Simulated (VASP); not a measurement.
# Li2Pd (P6/mmm) in VASP: further runs

Li2Pd is run at these levels: PBEsol; tasks: single point.

Program: VASP 6.6.1. These are calculated values, not measurements. Logs are shortened: lines on timing, memory, paths and dates and some standing lists are left out, and cuts for length are marked.

**1. The cell of the first run**

The structure is hexagonal, space group P6/mmm (No. 191). The conventional cell has a = 4.222 Å, b = 4.222 Å, c = 2.724 Å, α = 90.00°, β = 90.00°, γ = 120.00°. Within 3.2 Å of Li (site symmetry -6m2) lie 5 Li at 2.44 to 2.72 Å and 6 Pd at 2.79 Å. Pd (site symmetry 6/mmm) has 2 Pd at 2.72 Å and 12 Li at 2.79 Å within 3.6 Å.

**2. Single point, PBEsol**

INCAR reads:

```
PREC = Accurate
ENCUT = 750
EDIFF = 1E-6
ISMEAR = 0
SIGMA = 0.2
LREAL = False
LASPH = True
NELM = 120
ALGO = Normal
ISIF = 2
LWAVE = False
LCHARG = True
GGA = PS
LELF = True
LVHAR = True
NBANDS = 15
GGA_COMPAT = False
```

KPOINTS reads:

```
Automatic mesh
0
Gamma
  6 6 8
```

POSCAR reads:

```
Li2Pd
1.0
    4.2220000000      0.0000000000      0.0000000000
   -2.1110000000      3.6563590000      0.0000000000
    0.0000000000      0.0000000000      2.7240000000
Li Pd
2 1
Direct
    0.3333333333      0.6666666667      0.5000000000
    0.6666666667      0.3333333333      0.5000000000
    0.0000000000      0.0000000000      0.0000000000
```

Potentials or basis: VASP PAW PBE potentials, release 64 (Li_sv, Pd).

On the command line:

```sh
> cat potpaw_PBE.64/Li_sv/POTCAR potpaw_PBE.64/Pd/POTCAR > POTCAR
> mpirun -np 1 vasp_std > vasp.out
```

OUTCAR:

```text
PREC = Accurate
   ENCUT = 750
   EDIFF = 1E-6
   ISMEAR = 0
   LREAL = False
   LASPH = True
   NELM = 120
   ISIF = 2
   GGA = PS

 ion  position               nearest neighbor table
   1  0.333  0.667  0.500-   2 2.44   2 2.44   2 2.44   3 2.79   3 2.79   3 2.79   3 2.79   3 2.79
                             3 2.79
   2  0.667  0.333  0.500-   1 2.44   1 2.44   1 2.44   3 2.79   3 2.79   3 2.79   3 2.79   3 2.79
                             3 2.79
   3  0.000  0.000  0.000-   1 2.79   1 2.79   2 2.79   2 2.79   1 2.79   2 2.79   1 2.79   2 2.79
                             2 2.79   2 2.79   1 2.79   1 2.79

  LATTYP: Found a hexagonal cell.
 ALAT       =     4.2220000000
 C/A-ratio  =     0.6451918522

  Lattice vectors:

 A1 = (   4.2220000000,   0.0000000000,   0.0000000000)
 A2 = (  -2.1110000000,   3.6563590000,   0.0000000000)
 A3 = (   0.0000000000,   0.0000000000,   2.7240000000)

Analysis of symmetry for initial positions (statically):
=====================================================================
 Subroutine PRICEL returns:
 Original cell was already a primitive cell.

 Routine SETGRP: Setting up the symmetry group for a
 hexagonal supercell.

 Subroutine GETGRP returns: Found 24 space group operations
 (whereof 24 operations were pure point group operations)
 out of a pool of 24 trial point group operations.

The static configuration has the point symmetry D_6h.

Analysis of symmetry for dynamics (positions and initial velocities):
=====================================================================
 Subroutine PRICEL returns:
 Original cell was already a primitive cell.

 Routine SETGRP: Setting up the symmetry group for a
 hexagonal supercell.

 Subroutine GETGRP returns: Found 24 space group operations
 (whereof 24 operations were pure point group operations)
 out of a pool of 24 trial point group operations.

The dynamic configuration has the point symmetry D_6h.

 Subroutine INISYM returns: Found 24 space group operations
 (whereof 24 operations are pure point group operations),
 and found     1 'primitive' translations

----------------------------------------------------------------------------------------

                                     Primitive cell

  volume of cell :      42.0508

  direct lattice vectors                    reciprocal lattice vectors
     4.222000000  0.000000000  0.000000000     0.236854571  0.136748060  0.000000000
    -2.111000000  3.656359000  0.000000000     0.000000000  0.273496120  0.000000000
[... 94 lines left out ...]
   ISYM   =      2    0-nonsym 1-usesym 2-fastsym
   POTIM  = 0.5000    time-step for ionic-motion
   TEBEG  =    0.0;   TEEND  =   0.0 temperature during run
   PSTRESS=    0.0 pullay stress
   NELECT =      16.0000    total number of electrons
   NUPDOWN=      -1.0000    fix difference up-down
   EMIN   =  10.00;   EMAX   =-10.00  energy-range for DOS
   EFERMI =   0.00;   METHOD = LEGACY
   ISMEAR =     0;   SIGMA  =   0.20  broadening in eV -4-tet -1-fermi 0-gaus
   EFERMI_NEDOS =   21; number of points for ismear=-14 and -15
   IALGO  =     38    algorithm
   IMIX   =      4    mixing-type and parameters
     AMIX     =   0.40;   BMIX     =  1.00
     AMIX_MAG =   1.60;   BMIX_MAG =  1.00
  volume/ion in A,a.u.               =      14.02        94.59
  Fermi-wavevector in a.u.,A,eV,Ry     =   1.186288  2.241759 19.147193  1.407279
  Thomas-Fermi vector in A             =   2.322464
   LORBIT       =      0    0 simple, 1 ext, 2 COOP (PROOUT), +10 PAW based schemes
   GGA     = PS    functional components
   LHFCALC =     F    Hartree Fock is set to
   AEXX    =    0.0000 exact exchange contribution
   IVDW    =     0    specifies the selected vdW correction
   LEPSILON=     F    determine dielectric tensor
   LRPA    =     F    only Hartree local field effects (RPA)
 non-spin polarized calculation
 Gauss-broadening in eV      SIGMA  =   0.20
  energy-cutoff  :      750.00
  volume of cell :       42.05
 maximum number of plane-waves:      1981
 NGX is ok and might be reduce to    40
   NGX = 19   NGY = 19   NGZ = 13

 number of electron      16.0000000 magnetization

 Free energy of the ion-electron system (eV)
  ---------------------------------------------------
  ext. energy  EPLUGINS =         0.00000000
  ---------------------------------------------------
  free energy    TOTEN  =       -10.88804409 eV

  energy without entropy =      -10.86881238  energy(sigma->0) =      -10.87842824

 E-fermi :   4.2803     XC(G=0):  -9.9426

 val. band max:        4.2074274499   @ k =   0.3333   0.1667   0.1250
 cond. band min:       4.2910280470   @ k =   0.5000  -0.0000   0.3750
 fundamental gap:      0.0836005972
 Fermi energy:         4.2803447748

 k-point     1 :       0.0000    0.0000    0.0000
  band No.  band energies     occupation
      1     -40.7480      2.00000
      2     -40.6458      2.00000
      3      -0.7280      2.00000
      4       0.8306      2.00000
      5       1.5111      2.00000
      6       1.5111      2.00000
      7       3.3745      2.00000
      8       3.3745      2.00000
      9       8.6080      0.00000
     10       8.6080      0.00000
     11       9.9705      0.00000
     12       9.9705      0.00000
     13      13.4634      0.00000
     14      14.7289      0.00000
[... 401 lines left out ...]
      2     -40.6488      2.00000
      3       1.1901      2.00000
      4       1.3719      2.00000
      5       1.7583      2.00000
      6       2.4962      2.00000
      7       2.5037      2.00000
      8       3.7987      1.99934
      9       6.3710      0.00000
     10       9.5927      0.00000
     11       9.6649      0.00000
     12      11.8774      0.00000
     13      12.7466      0.00000
     14      14.2517      0.00000
     15      16.0044      0.00000

 [... further k-points ...]
[... 5 lines left out ...]
  --------------------------------------------------------------------------------------
  -------------------------------------------------------------------------------------
  Total       -0.4861642     -0.4861642     -0.6390078      0.0000000      0.0000000      0.0000000
  in kB      -18.5233456    -18.5233430    -24.3468402      0.0000000      0.0000000      0.0000000
  external PRESSURE =     -20.4645096 kB  Pullay stress =       0.0000000 kB

 VOLUME and BASIS-vectors are now :
 -----------------------------------------------------------------------------
  energy-cutoff  :      750.00
  volume of cell :       42.05
      direct lattice vectors                 reciprocal lattice vectors
     4.222000000  0.000000000  0.000000000     0.236854571  0.136748060  0.000000000
    -2.111000000  3.656359000  0.000000000     0.000000000  0.273496120  0.000000000
     0.000000000  0.000000000  2.724000000     0.000000000  0.000000000  0.367107195

 POSITION                                       TOTAL-FORCE (eV/Angst)
 -----------------------------------------------------------------------------------
     -0.00000      2.43757      1.36200        -0.000000      0.000000      0.000000
      2.11100      1.21879      1.36200         0.000000      0.000000     -0.000000
      0.00000      0.00000      0.00000         0.000000      0.000000      0.000000
 -----------------------------------------------------------------------------------
    total drift:                               -0.000000      0.000000      0.000000

  FREE ENERGIE OF THE ION-ELECTRON SYSTEM (eV)
  ---------------------------------------------------
  free  energy   TOTEN  =       -10.8880440934 eV

  energy  without entropy=      -10.8688123813  energy(sigma->0) =      -10.87842824
```

stdout:

```text
POSCAR found type information on POSCAR LiPd
 POSCAR found :  2 types and       3 ions
 scaLAPACK will be used
 -----------------------------------------------------------------------------
|                                                                             |
|                                                                             |
|     You enforced a specific xc type in the INCAR file but a different       |
|     I HOPE YOU KNOW WHAT YOU ARE DOING!                                     |
|                                                                             |
 -----------------------------------------------------------------------------

 LDA part: xc-table for (Slater+PW92), standard interpolation
 POSCAR, INCAR and KPOINTS ok, starting setup
 FFT: planning ... GRIDC
 FFT: planning ... GRID_SOFT
 FFT: planning ... GRID
 WAVECAR not read
 entering main loop
```

It took 29 s on 1 thread of Intel Xeon (Emerald Rapids), shared host; peak memory 0.2 GiB.

What came out:

```
Free energy            : -10.8880 eV
Pressure               : -2.0 GPa
Band gap on the k mesh : zero (bands 8 and 9 overlap by 2.49 eV)
```

Stress tensor (GPa, compression positive):
```
-1.85  0.00  0.00
 0.00 -1.85  0.00
 0.00  0.00 -2.43
```

Levels at points of the mesh, in eV from the Fermi level:
| k point | band 5 | band 6 | band 7 | band 8 | band 9 | band 10 | band 11 | band 12 |
| --- | --- | --- | --- | --- | --- | --- | --- | --- |
| (0.00, 0.00, 0.00) | -2.77 | -2.77 | -0.91 | -0.91 | 4.33 | 4.33 | 5.69 | 5.69 |
| (0.50, 0.00, 0.00) | -2.01 | -1.63 | -1.56 | -0.99 | -0.92 | 0.98 | 7.15 | 12.59 |
| (0.00, 0.00, 0.50) | -2.98 | -1.95 | -1.95 | 0.85 | 1.88 | 6.73 | 6.73 | 7.50 |
| (0.50, 0.00, 0.50) | -2.39 | -1.61 | -0.94 | 0.82 | 1.46 | 3.97 | 6.88 | 7.18 |

Caveat: the PAW data sets were made with another functional, which shifts forces and pressure a little.

**3. Single point, PBEsol**

INCAR reads:

```
PREC = Accurate
ENCUT = 750
EDIFF = 1E-6
ISMEAR = 0
SIGMA = 0.3
LREAL = False
LASPH = True
NELM = 120
ALGO = Normal
ISIF = 2
LWAVE = False
LCHARG = False
GGA = PS
NBANDS = 15
GGA_COMPAT = False
```

KPOINTS reads:

```
regular mesh
0
Gamma
  6 6 8
```

POSCAR is that of step 2.

Potentials or basis: VASP PAW PBE potentials, release 64 (Li_sv, Pd).

On the command line:

```sh
> cat potpaw_PBE.64/Li_sv/POTCAR potpaw_PBE.64/Pd/POTCAR > POTCAR
> mpirun -np 1 vasp_std > vasp.out
```

Run time: 18 s. Hardware: 1 thread of Intel Xeon 8481C, shared host; peak memory 0.2 GiB.

Results (log left out):

| Property | Result |
| --- | --- |
| Free energy | -10.8991 eV |
| Pressure | -2.0 GPa |
| Band gap on the k mesh | zero (bands 8 and 9 overlap by 2.49 eV) |

Stress tensor (GPa, compression positive):
```
-1.75  0.00  0.00
 0.00 -1.75  0.00
 0.00  0.00 -2.58
```

Levels at points of the mesh, in eV from the Fermi level:
```
           k point  band 5  band 6  band 7  band 8  band 9  band 10  band 11  band 12
(0.00, 0.00, 0.00)   -2.79   -2.79   -0.93   -0.93    4.31     4.31     5.67     5.67
(0.50, 0.00, 0.00)   -2.02   -1.65   -1.58   -1.02   -0.94     0.96     7.14    12.58
(0.00, 0.00, 0.50)   -3.00   -1.96   -1.96    0.83    1.86     6.71     6.71     7.49
(0.50, 0.00, 0.50)   -2.40   -1.63   -0.96    0.80    1.44     3.95     6.86     7.16
```

Caveat: so wide a smearing shifts energies and pressures; the PAW data sets were made with another functional, which shifts forces and pressure a little.

The gap in the log of VASP goes by the Fermi energy; the results here count the filled bands.